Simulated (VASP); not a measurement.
# BaTaO3 (Pm-3m) in VASP: a series of runs, part 3 of 3

VASP 6.6.1. Earlier steps stand in the parts before.

**6. Single point, PBEsol**

INCAR

```
  PREC = Accurate
  ENCUT = 520
  EDIFF = 1E-6
  ISMEAR = 0
  SIGMA = 0.1
  LREAL = False
  LASPH = True
  NELM = 80
  ALGO = Normal
  ISIF = 2
  LWAVE = False
  LCHARG = True
  GGA = PS
  LELF = True
  LVHAR = True
  NBANDS = 28
```

KPOINTS

```
Automatic mesh
0
Gamma
  6 6 6
```

POSCAR

```
BaTaO3
1.0
    4.1308460000      0.0000000000      0.0000000000
    0.0000000000      4.1308460000      0.0000000000
    0.0000000000      0.0000000000      4.1308460000
Ba Ta O
1 1 3
Direct
    0.0000000000      0.0000000000      0.0000000000
    0.5000000000      0.5000000000      0.5000000000
    0.0000000000      0.5000000000      0.5000000000
    0.5000000000      0.0000000000      0.5000000000
    0.5000000000      0.5000000000      0.0000000000
```

Potentials or basis: VASP PAW PBE potentials, release 64 (Ba_sv, Ta_pv, O).

The run is started by

```
$ cat potpaw_PBE.64/Ba_sv/POTCAR potpaw_PBE.64/Ta_pv/POTCAR potpaw_PBE.64/O/POTCAR > POTCAR
$ mpirun -np 1 vasp_std > vasp.out
```

OUTCAR:

```text
PREC = Accurate
   ENCUT = 520
   EDIFF = 1E-6
   ISMEAR = 0
   LREAL = False
   LASPH = True
   NELM = 80
   ISIF = 2
   GGA = PS

 ion  position               nearest neighbor table
   1  0.000  0.000  0.000-   3 2.92   4 2.92   5 2.92   3 2.92   4 2.92   3 2.92   5 2.92   3 2.92
                             4 2.92   5 2.92   4 2.92   5 2.92   2 3.58   2 3.58   2 3.58   2 3.58
   2  0.500  0.500  0.500-   3 2.07   4 2.07   5 2.07   5 2.07   4 2.07   3 2.07   1 3.58   1 3.58
                             1 3.58   1 3.58   1 3.58   1 3.58   1 3.58   1 3.58
   3  0.000  0.500  0.500-   2 2.07   2 2.07   1 2.92   1 2.92   1 2.92   1 2.92
   4  0.500  0.000  0.500-   2 2.07   2 2.07   1 2.92   1 2.92   1 2.92   1 2.92
[... 821 lines left out ...]
  Total       -2.7907060     -2.7907060     -2.7907060     -0.0000000      0.0000000     -0.0000000
  in kB      -63.4318910    -63.4318910    -63.4318910     -0.0000000      0.0000000     -0.0000000
  external PRESSURE =     -63.4318910 kB  Pullay stress =       0.0000000 kB

 VOLUME and BASIS-vectors are now :
 -----------------------------------------------------------------------------
  energy-cutoff  :      520.00
  volume of cell :       70.49
      direct lattice vectors                 reciprocal lattice vectors
     4.130846000  0.000000000  0.000000000     0.242081162  0.000000000  0.000000000
     0.000000000  4.130846000  0.000000000     0.000000000  0.242081162  0.000000000
     0.000000000  0.000000000  4.130846000     0.000000000  0.000000000  0.242081162

 POSITION                                       TOTAL-FORCE (eV/Angst)
 -----------------------------------------------------------------------------------
      0.00000      0.00000      0.00000         0.000000      0.000000      0.000000
      2.06542      2.06542      2.06542         0.000000      0.000000      0.000000
      0.00000      2.06542      2.06542         0.000000      0.000000      0.000000
      2.06542      0.00000      2.06542         0.000000      0.000000      0.000000
      2.06542      2.06542      0.00000         0.000000      0.000000      0.000000
 -----------------------------------------------------------------------------------
    total drift:                                0.000000     -0.000000     -0.000000

  FREE ENERGIE OF THE ION-ELECTRON SYSTEM (eV)
  ---------------------------------------------------
  free  energy   TOTEN  =       -45.0109263850 eV

  energy  without entropy=      -45.0029672465  energy(sigma->0) =      -45.00694682
```

Run time: 18 s. Hardware: 1 thread of Intel Xeon 6975P-C (Granite Rapids), shared host; peak memory 0.2 GiB.

What came out:

```yaml
Free_energy: -45.0109 eV
Pressure: -6.3 GPa
Band_gap_on_the_k_mesh: none (metal or under the smearing width)
```

Caveat: the PAW data sets were made with another functional, which shifts forces and pressure a little; an odd number of electrons without spin polarisation forces a metal; a magnetic or distorted state may lie lower. Spin-orbit coupling is left out, which matters for the levels of Ba, Ta.

**7. Single point, PBEsol**

INCAR

```
ALGO = Normal ; EDIFF = 1E-6
ENCUT = 520 ; GGA = PS
ISIF = 2 ; ISMEAR = 0
LASPH = True ; LCHARG = False
LREAL = False ; LWAVE = False
NBANDS = 28 ; NELM = 60
PREC = Accurate ; SIGMA = 0.1
```

KPOINTS

```
k-points
0
Gamma
  7 7 7
```

POSCAR is that of step 6.

Potentials or basis: VASP PAW PBE potentials, release 64 (Ba_sv, Ta_pv, O).

The run is started by

```
$ cat potpaw_PBE.64/Ba_sv/POTCAR potpaw_PBE.64/Ta_pv/POTCAR potpaw_PBE.64/O/POTCAR > POTCAR
$ mpirun -np 1 vasp_std > vasp.out
```

OUTCAR:

```text
EDIFF = 1E-6
   ENCUT = 520
   GGA = PS
   ISIF = 2
   ISMEAR = 0
   LASPH = True
   LREAL = False
   NELM = 60
   PREC = Accurate

 ion  position               nearest neighbor table
   1  0.000  0.000  0.000-   3 2.92   4 2.92   5 2.92   3 2.92   4 2.92   3 2.92   5 2.92   3 2.92
                             4 2.92   5 2.92   4 2.92   5 2.92   2 3.58   2 3.58   2 3.58   2 3.58
   2  0.500  0.500  0.500-   3 2.07   4 2.07   5 2.07   5 2.07   4 2.07   3 2.07   1 3.58   1 3.58
                             1 3.58   1 3.58   1 3.58   1 3.58   1 3.58   1 3.58
   3  0.000  0.500  0.500-   2 2.07   2 2.07   1 2.92   1 2.92   1 2.92   1 2.92
   4  0.500  0.000  0.500-   2 2.07   2 2.07   1 2.92   1 2.92   1 2.92   1 2.92
   5  0.500  0.500  0.000-   2 2.07   2 2.07   1 2.92   1 2.92   1 2.92   1 2.92

  LATTYP: Found a simple cubic cell.
 ALAT       =     4.1308460000

  Lattice vectors:

 A1 = (   4.1308460000,   0.0000000000,   0.0000000000)
 A2 = (   0.0000000000,   4.1308460000,   0.0000000000)
 A3 = (   0.0000000000,   0.0000000000,   4.1308460000)

Analysis of symmetry for initial positions (statically):
=====================================================================
[... 178 lines left out ...]
 cond. band min:       6.0677772465   @ k =   0.4286   0.1429   0.1429
 fundamental gap:      0.1194641139
 Fermi energy:         6.0427917974

 k-point     1 :       0.0000    0.0000    0.0000
  band No.  band energies     occupation
      1     -30.3706      2.00000
      2     -30.3706      2.00000
      3     -30.3706      2.00000
      4     -22.5563      2.00000
      5     -14.5631      2.00000
      6     -13.9671      2.00000
[... 609 lines left out ...]
     27      11.7766      0.00000
     28      13.5213      0.00000

------------------------ aborting loop because EDIFF is reached ----------------------------------------

  FORCE on cell =-STRESS in cart. coord.  units (eV):
  Direction    XX          YY          ZZ          XY          YZ          ZX
  --------------------------------------------------------------------------------------
  -------------------------------------------------------------------------------------
  Total       -2.8278925     -2.8278925     -2.8278925     -0.0000000      0.0000000     -0.0000000
  in kB      -64.2771293    -64.2771293    -64.2771293     -0.0000000      0.0000000     -0.0000000
  external PRESSURE =     -64.2771293 kB  Pullay stress =       0.0000000 kB

 VOLUME and BASIS-vectors are now :
 -----------------------------------------------------------------------------
  energy-cutoff  :      520.00
  volume of cell :       70.49
      direct lattice vectors                 reciprocal lattice vectors
     4.130846000  0.000000000  0.000000000     0.242081162  0.000000000  0.000000000
     0.000000000  4.130846000  0.000000000     0.000000000  0.242081162  0.000000000
     0.000000000  0.000000000  4.130846000     0.000000000  0.000000000  0.242081162

 POSITION                                       TOTAL-FORCE (eV/Angst)
 -----------------------------------------------------------------------------------
      0.00000      0.00000      0.00000         0.000000      0.000000      0.000000
      2.06542      2.06542      2.06542         0.000000      0.000000      0.000000
      0.00000      2.06542      2.06542         0.000000      0.000000      0.000000
      2.06542      0.00000      2.06542         0.000000      0.000000      0.000000
      2.06542      2.06542      0.00000         0.000000      0.000000      0.000000
 -----------------------------------------------------------------------------------
    total drift:                                0.000000     -0.000000     -0.000000

  FREE ENERGIE OF THE ION-ELECTRON SYSTEM (eV)
  ---------------------------------------------------
  free  energy   TOTEN  =       -45.0409949500 eV

  energy  without entropy=      -45.0356573820  energy(sigma->0) =      -45.03832617
```

stdout:

```text
POSCAR found type information on POSCAR BaTaO
 POSCAR found :  3 types and       5 ions
 scaLAPACK will be used
 -----------------------------------------------------------------------------
|                                                                             |
|                                                                             |
|     You enforced a specific xc type in the INCAR file but a different       |
|     I HOPE YOU KNOW WHAT YOU ARE DOING!                                     |
|                                                                             |
 -----------------------------------------------------------------------------

 LDA part: xc-table for (Slater+PW92), standard interpolation
 POSCAR, INCAR and KPOINTS ok, starting setup
 FFT: planning ... GRIDC
 FFT: planning ... GRID_SOFT
 FFT: planning ... GRID
 WAVECAR not read
 entering main loop
```

It took 13 s on 1 thread of Intel Xeon 6975P-C (Granite Rapids), shared host; peak memory 0.2 GiB.

Results:

```yaml
Free_energy: -45.0410 eV
Pressure: -6.4 GPa
Band_gap_on_the_k_mesh: none (metal or under the smearing width)
```

Levels at points of the mesh, in eV from the Fermi level:
| k point | band 15 | band 16 | band 17 | band 18 | band 19 | band 20 | band 21 | band 22 | band 23 | band 24 |
| --- | --- | --- | --- | --- | --- | --- | --- | --- | --- | --- |
| (0.00, 0.00, 0.00) | -4.83 | -4.83 | -4.10 | -4.10 | -4.10 | -1.17 | -1.17 | -1.17 | 1.09 | 1.09 |

Caveat: the PAW data sets were made with another functional, which shifts forces and pressure a little; an odd number of electrons without spin polarisation forces a metal; a magnetic or distorted state may lie lower. The run has no spin-orbit coupling, so splittings on Ba, Ta are missing.

**8. Summary**

```csv
k mesh,mesh quality,gap on the mesh (eV),pressure (GPa)
2 × 2 × 2,coarse,none,-6.4
3 × 3 × 3,coarse,none,-5.9
4 × 4 × 4,coarse,none,-5.7
5 × 5 × 5,not flagged,none,-6.0
6 × 6 × 6,not flagged,none,-6.3
7 × 7 × 7,not flagged,none,-6.4
```

Alike in all rows: task single point; level PBEsol; potentials or basis VASP PAW PBE potentials, release 64 (Ba_sv, Ta_pv, O); no spin polarisation; cell as given; cutoff (eV) 520; smearing gaussian 0.1 eV.

Caveats: some runs use coarse meshes; the PAW data sets were made with another functional, which shifts forces and pressure a little; an odd number of electrons without spin polarisation forces a metal; a magnetic or distorted state may lie lower.

Total energies depend on the potentials used, so only differences within one code and one set of settings carry meaning.
